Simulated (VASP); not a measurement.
# TlGaSe2 (I4/mcm) in VASP: single point with r2SCAN

Aim: the single point of TlGaSe2 with r2SCAN.

Program: VASP 6.6.1. These are calculated values, not measurements. Logs are shortened: lines on timing, memory, paths and dates and some standing lists are left out, and cuts for length are marked.

## (1) The cell of the first run

The structure is tetragonal, space group I4/mcm (No. 140). The conventional cell has a = 8.133 Å, b = 8.133 Å, c = 6.456 Å, α = 90.00°, β = 90.00°, γ = 90.00°. Tl (site symmetry 422) has 2 Tl at 3.23 Å and 8 Se at 3.46 Å and 4 Ga at 4.07 Å within 4.2 Å. Ga (site symmetry -42m) has 4 Se at 2.44 Å and 2 Ga at 3.23 Å within 3.3 Å. Within 3.2 Å of Se (site symmetry m2m) lie 2 Ga at 2.44 Å.

## (2) Single point, r2SCAN

POSCAR

```
TlGaSe2
1.0
   -4.0666092000      4.0666092000      3.2280350000
    4.0666092000     -4.0666092000      3.2280350000
    4.0666092000      4.0666092000     -3.2280350000
Tl Ga Se
2 2 4
Direct
    0.2500000000      0.2500000000      0.0000000000
    0.7500000000      0.7500000000      0.0000000000
    0.7500000000      0.2500000000      0.5000000000
    0.2500000000      0.7500000000      0.5000000000
    0.6589491900      0.1589491900      0.8178983900
    0.1589491900      0.3410508100      0.5000000000
    0.3410508100      0.8410508100      0.1821016100
    0.8410508100      0.6589491900      0.5000000000
```

INCAR.step1

```
SYSTEM = TlGaSe2
PREC = Accurate
ENCUT = 520
ISMEAR = -1
SIGMA = 0.02
LREAL = .False.
LASPH = .True.
NELM = 60
NBANDS = 48
GGA = PE
ALGO = Normal
EDIFF = 1E-4
LWAVE = .True.
LCHARG = .False.
```

INCAR.step2

```
SYSTEM = TlGaSe2
PREC = Accurate
ENCUT = 520
EDIFF = 1E-6
ISMEAR = -1
SIGMA = 0.02
LREAL = .False.
LASPH = .True.
NELM = 60
ALGO = Normal
ISIF = 2
LWAVE = .False.
LCHARG = .True.
METAGGA = R2SCAN
LMIXTAU = .True.
LELF = .True.
LVHAR = .True.
NBANDS = 48
ISTART = 1
```

KPOINTS

```
Automatic mesh
0
Gamma
  6 6 6
  0 0 0
```

Potentials or basis: VASP PAW PBE potentials, release 64 (Tl_d, Ga_d, Se).

Run with:

```sh
$ cat potpaw_PBE.64/Tl_d/POTCAR potpaw_PBE.64/Ga_d/POTCAR potpaw_PBE.64/Se/POTCAR > POTCAR
$ cp INCAR.step1 INCAR
$ mpirun -np 1 vasp_std > vasp.out
$ cp INCAR.step2 INCAR
$ mpirun -np 1 vasp_std > vasp.out
```

OUTCAR:

```text
SYSTEM = TlGaSe2
   PREC = Accurate
   ENCUT = 520
   EDIFF = 1E-6
   ISMEAR = -1
   LREAL = .False.
   LASPH = .True.
   NELM = 60
   ISIF = 2
   METAGGA = R2SCAN
   ISTART = 1

 ion  position               nearest neighbor table
   1  0.250  0.250  0.000-   2 3.23   2 3.23   7 3.46   5 3.46   5 3.46   7 3.46   6 3.46   8 3.46
                             6 3.46   8 3.46
   2  0.750  0.750  0.000-   1 3.23   1 3.23   7 3.46   5 3.46   5 3.46   7 3.46   8 3.46   6 3.46
                             6 3.46   8 3.46
   3  0.750  0.250  0.500-   6 2.44   8 2.44   7 2.44   5 2.44
   4  0.250  0.750  0.500-   6 2.44   8 2.44   5 2.44   7 2.44
   5  0.659  0.159  0.818-   4 2.44   3 2.44   1 3.46   2 3.46   1 3.46   2 3.46
   6  0.159  0.341  0.500-   3 2.44   4 2.44   2 3.46   1 3.46   1 3.46   2 3.46
   7  0.341  0.841  0.182-   3 2.44   4 2.44   1 3.46   2 3.46   1 3.46   2 3.46
   8  0.841  0.659  0.500-   3 2.44   4 2.44   1 3.46   2 3.46   2 3.46   1 3.46

  LATTYP: Found a body centered tetragonal cell.
 ALAT       =     8.1332184000
 C/A-ratio  =     0.7937903155

  Lattice vectors:

 A1 = (  -4.0666092000,   4.0666092000,   3.2280350000)
 A2 = (   4.0666092000,  -4.0666092000,   3.2280350000)
 A3 = (   4.0666092000,   4.0666092000,  -3.2280350000)

Analysis of symmetry for initial positions (statically):
=====================================================================
 Subroutine PRICEL returns:
 Original cell was already a primitive cell.

 Routine SETGRP: Setting up the symmetry group for a
 body centered tetragonal supercell.

 Subroutine GETGRP returns: Found 16 space group operations
 (whereof  8 operations were pure point group operations)
 out of a pool of 16 trial point group operations.

The static configuration has the point symmetry C_4h.
 The point group associated with its full space group is D_4h.

Analysis of symmetry for dynamics (positions and initial velocities):
=====================================================================
 Subroutine PRICEL returns:
 Original cell was already a primitive cell.

 Routine SETGRP: Setting up the symmetry group for a
 body centered tetragonal supercell.

 Subroutine GETGRP returns: Found 16 space group operations
 (whereof  8 operations were pure point group operations)
 out of a pool of 16 trial point group operations.

The dynamic configuration has the point symmetry C_4h.
 The point group associated with its full space group is D_4h.

 Subroutine INISYM returns: Found 16 space group operations
 (whereof  8 operations are pure point group operations),
 and found     1 'primitive' translations

----------------------------------------------------------------------------------------

                                     Primitive cell

  volume of cell :     213.5321

  direct lattice vectors                    reciprocal lattice vectors
    -4.066609200  4.066609200  3.228035000     0.000000000  0.122952557  0.154892992
     4.066609200 -4.066609200  3.228035000     0.122952557  0.000000000  0.154892992
     4.066609200  4.066609200 -3.228035000     0.122952557  0.122952557  0.000000000

  length of vectors
     6.595061086  6.595061086  6.595061086     0.197760386  0.197760386  0.173881174

  position of ions in fractional coordinates (direct lattice)
     0.250000000  0.250000000  0.000000000
     0.750000000  0.750000000  0.000000000
     0.750000000  0.250000000  0.500000000
     0.250000000  0.750000000  0.500000000
     0.658949190  0.158949190  0.817898390
     0.158949190  0.341050810  0.500000000
     0.341050810  0.841050810  0.182101610
     0.841050810  0.658949190  0.500000000

  ion indices of the primitive-cell ions
   primitive index   ion index
                 1           1
                 2           2
                 3           3
                 4           4
                 5           5
                 6           6
                 7           7
                 8           8

----------------------------------------------------------------------------------------

 KPOINTS: Automatic mesh

Automatic generation of k-mesh.
 Grid dimensions read from file:
 generate k-points for:    6    6    6

 Generating k-lattice:

  Cartesian coordinates                     Fractional coordinates (reciprocal lattice)
     0.000000000  0.020492093  0.025815499     0.166666667 -0.000000000  0.000000000
     0.020492093  0.000000000  0.025815499    -0.000000000  0.166666667  0.000000000
     0.020492093  0.020492093  0.000000000     0.000000000  0.000000000  0.166666667

  Length of vectors
     0.032960064  0.032960064  0.028980196

  Shift w.r.t. Gamma in fractional coordinates (k-lattice)
     0.000000000  0.000000000  0.000000000

 Subroutine IBZKPT returns following result:
 ===========================================

 Found     30 irreducible k-points:

 Following reciprocal coordinates:
            Coordinates               Weight
  0.000000  0.000000  0.000000      1.000000
  0.166667  0.000000 -0.000000      8.000000
  0.333333  0.000000 -0.000000      8.000000
  0.500000  0.000000  0.000000      4.000000
  0.166667  0.166667 -0.000000      8.000000
  0.333333  0.166667 -0.000000     16.000000
[... 16 lines left out ...]
 -0.333333 -0.333333  0.166667      8.000000
 -0.166667 -0.333333  0.166667      8.000000
 [... further k-points ...]
   k-points           NKPTS =     30   k-points in BZ     NKDIM =     30   number of bands    NBANDS=     48
   number of dos      NEDOS =    301   number of ions     NIONS =      8
   total plane-waves  NPLWV = 125000
   dimension x,y,z NGX =    50 NGY =   50 NGZ =   50
   dimension x,y,z NGXF=   100 NGYF=  100 NGZF=  100
   ions per type =               2   2   4
   NGX,Y,Z   is equivalent  to a cutoff of  12.60, 12.60, 12.60 a.u.
   NGXF,Y,Z  is equivalent  to a cutoff of  25.21, 25.21, 25.21 a.u.
 SYSTEM =  TlGaSe2
   PREC   = accura    normal or accurate (medium, high low for compatibility)
   ISTART =      1    job   : 0-new  1-cont  2-samecut
   ICHARG =      0    charge: 1-file 2-atom 10-const
   ISPIN  =      1    spin polarized calculation?
   LNONCOLLINEAR =      F non collinear calculations
   LSORBIT =      F    spin-orbit coupling
   LASPH  =      T    aspherical Exc in radial PAW
   ENCUT  =  520.0 eV  38.22 Ry    6.18 a.u.  12.26 12.26 12.26*2*pi/ulx,y,z
   NELM   =     60;   NELMIN=  2; NELMDL=  0     # of ELM steps
   EDIFF  = 0.1E-05   stopping-criterion for ELM
   LREAL  =      F    real-space projection
   EDIFFG = 0.1E-04   stopping-criterion for IOM
   NSW    =      0    number of steps for IOM
   IBRION =     -1    ionic relax: 0-MD 1-quasi-New 2-CG
   NFREE  =      0    steps in history (QN), initial steepest desc. (CG)
   ISIF   =      2    stress and relaxation
   ISYM   =      2    0-nonsym 1-usesym 2-fastsym
   POTIM  = 0.5000    time-step for ionic-motion
   TEBEG  =    0.0;   TEEND  =   0.0 temperature during run
   PSTRESS=    0.0 pullay stress
   NELECT =      76.0000    total number of electrons
   NUPDOWN=      -1.0000    fix difference up-down
   EMIN   =  10.00;   EMAX   =-10.00  energy-range for DOS
   EFERMI =   0.00;   METHOD = LEGACY
   ISMEAR =    -1;   SIGMA  =   0.02  broadening in eV -4-tet -1-fermi 0-gaus
   EFERMI_NEDOS =   21; number of points for ismear=-14 and -15
   IALGO  =     38    algorithm
   IMIX   =      4    mixing-type and parameters
     AMIX     =   0.40;   BMIX     =  1.00
     AMIX_MAG =   1.60;   BMIX_MAG =  1.00
  volume/ion in A,a.u.               =      26.69       180.12
  Fermi-wavevector in a.u.,A,eV,Ry     =   1.160179  2.192420 18.313650  1.346015
  Thomas-Fermi vector in A             =   2.296764
   LORBIT       =      0    0 simple, 1 ext, 2 COOP (PROOUT), +10 PAW based schemes
   METAGGA = R2SCAN    functional components
   LHFCALC =     F    Hartree Fock is set to
   AEXX    =    0.0000 exact exchange contribution
   IVDW    =     0    specifies the selected vdW correction
   LEPSILON=     F    determine dielectric tensor
   LRPA    =     F    only Hartree local field effects (RPA)
 non-spin polarized calculation
  energy-cutoff  :      520.00
  volume of cell :      213.53
 maximum number of plane-waves:      5772
 NGX is ok and might be reduce to    50
   NGX = 25   NGY = 25   NGZ = 25

 number of electron      76.0000000 magnetization

 Free energy of the ion-electron system (eV)
  ---------------------------------------------------
  ext. energy  EPLUGINS =         0.00000000
  ---------------------------------------------------
  free energy    TOTEN  =      -191.92558996 eV

  energy without entropy =     -191.92558996  energy(sigma->0) =     -191.92558996

 E-fermi :   3.4765     XC(G=0):  -9.8647

 val. band max:        3.0486235730   @ k =   0.5000   0.5000   0.5000
 cond. band min:       3.8975374293   @ k =   0.5000   0.5000   0.5000
 fundamental gap:      0.8489138563
 Fermi energy:         3.4764635398

 k-point     1 :       0.0000    0.0000    0.0000
  band No.  band energies     occupation
      1     -12.1497      2.00000
      2     -12.1497      2.00000
      3     -12.0510      2.00000
      4     -12.0261      2.00000
      5     -11.9284      2.00000
      6     -11.9160      2.00000
[... 40 lines left out ...]
     47       9.3371      0.00000
     48       9.8471      0.00000

 k-point     2 :       0.1667    0.0000   -0.0000
  band No.  band energies     occupation
      1     -12.1454      2.00000
      2     -12.1451      2.00000
      3     -12.0454      2.00000
      4     -12.0179      2.00000
      5     -11.9304      2.00000
      6     -11.9222      2.00000
[... 40 lines left out ...]
     47       9.4280      0.00000
     48       9.8907      0.00000

 k-point     3 :       0.3333    0.0000   -0.0000
  band No.  band energies     occupation
      1     -12.1355      2.00000
      2     -12.1351      2.00000
      3     -12.0309      2.00000
      4     -12.0069      2.00000
      5     -11.9355      2.00000
      6     -11.9355      2.00000
[... 40 lines left out ...]
     47       8.9365      0.00000
     48       9.3883      0.00000

 k-point     4 :       0.5000    0.0000    0.0000
  band No.  band energies     occupation
      1     -12.1297      2.00000
      2     -12.1297      2.00000
      3     -12.0140      2.00000
      4     -12.0140      2.00000
      5     -11.9427      2.00000
      6     -11.9427      2.00000
[... 958 lines left out ...]
     47       8.6914      0.00000
     48       8.9858      0.00000

 k-point    23 :      -0.3333   -0.3333    0.1667
  band No.  band energies     occupation
      1     -12.1363      2.00000
      2     -12.1359      2.00000
      3     -12.0265      2.00000
      4     -12.0058      2.00000
      5     -11.9357      2.00000
      6     -11.9356      2.00000
[... 40 lines left out ...]
     47       8.6220      0.00000
     48       9.1610      0.00000

 k-point    24 :      -0.1667   -0.3333    0.1667
  band No.  band energies     occupation
      1     -12.1295      2.00000
      2     -12.1295      2.00000
      3     -12.0153      2.00000
      4     -12.0130      2.00000
      5     -11.9428      2.00000
      6     -11.9428      2.00000
[... 40 lines left out ...]
     47       8.8091      0.00000
     48       9.1790      0.00000

 [... further k-points ...]

------------------------ aborting loop because EDIFF is reached ----------------------------------------

  FORCE on cell =-STRESS in cart. coord.  units (eV):
  Direction    XX          YY          ZZ          XY          YZ          ZX
  --------------------------------------------------------------------------------------
  -------------------------------------------------------------------------------------
  Total        0.0669870      0.0669870      0.1112887      0.0000000     -0.0000000      0.0000000
  in kB        0.5026178      0.5026178      0.8350230      0.0000000     -0.0000000      0.0000000
  external PRESSURE =       0.6134195 kB  Pullay stress =       0.0000000 kB

 VOLUME and BASIS-vectors are now :
 -----------------------------------------------------------------------------
  energy-cutoff  :      520.00
  volume of cell :      213.53
      direct lattice vectors                 reciprocal lattice vectors
    -4.066609200  4.066609200  3.228035000     0.000000000  0.122952557  0.154892992
     4.066609200 -4.066609200  3.228035000     0.122952557  0.000000000  0.154892992
     4.066609200  4.066609200 -3.228035000     0.122952557  0.122952557  0.000000000

 POSITION                                       TOTAL-FORCE (eV/Angst)
 -----------------------------------------------------------------------------------
      0.00000      0.00000      1.61402        -0.000000     -0.000000     -0.000000
      0.00000      0.00000      4.84205         0.000000     -0.000000     -0.000000
      0.00000      4.06661      1.61402         0.000000     -0.000000     -0.000000
      4.06661      0.00000      1.61402         0.000000     -0.000000     -0.000000
      1.29277      5.35938     -0.00000         0.013344      0.013344      0.000000
      2.77384      1.29277      0.00000        -0.013344      0.013344      0.000000
      2.77384     -1.29277      3.22804        -0.013344     -0.013344     -0.000000
      1.29277      2.77384      3.22804         0.013344     -0.013344     -0.000000
 -----------------------------------------------------------------------------------
    total drift:                               -0.000000      0.000000     -0.000000

  FREE ENERGIE OF THE ION-ELECTRON SYSTEM (eV)
  ---------------------------------------------------
  free  energy   TOTEN  =      -191.9255899553 eV

  energy  without entropy=     -191.9255899553  energy(sigma->0) =     -191.92558996
```

Wall time 11 min (1 thread of Intel Xeon 6975P-C (Granite Rapids), shared host); peak memory 0.54 GiB.

What came out:

| Quantity | Value |
| --- | --- |
| Free energy | -191.9256 eV |
| Pressure | 0.1 GPa |
| Largest force | 0.019 eV/Å |
| Band gap on the k mesh | 0.85 eV |

Forces in eV/Å, atoms in the order of the input:
```
Tl   0.000  0.000  0.000
Tl   0.000  0.000  0.000
Ga   0.000  0.000  0.000
Ga   0.000  0.000  0.000
Se   0.013  0.013  0.000
Se  -0.013  0.013  0.000
Se  -0.013 -0.013  0.000
Se   0.013 -0.013  0.000
```

Levels at points of the mesh, in eV from the valence-band top:
| k point | band 36 | band 37 | band 38 | band 39 | band 40 | band 41 |
| --- | --- | --- | --- | --- | --- | --- |
| (0.00, 0.00, 0.00) | -0.97 | -0.86 | -0.86 | 2.98 | 3.23 | 3.83 |
| (0.50, 0.00, 0.00) | -1.04 | -0.85 | -0.85 | 2.65 | 2.65 | 4.06 |
| (0.50, 0.50, 0.00) | -0.85 | -0.76 | -0.65 | 1.55 | 2.38 | 2.47 |
| (0.50, 0.50, 0.50) | -1.60 | -0.59 | 0.00 | 0.85 | 3.00 | 3.73 |

Caveat: the PAW data sets were made with another functional, which shifts forces and pressure a little; spin-orbit coupling is left out, which moves the levels of the heavy elements.
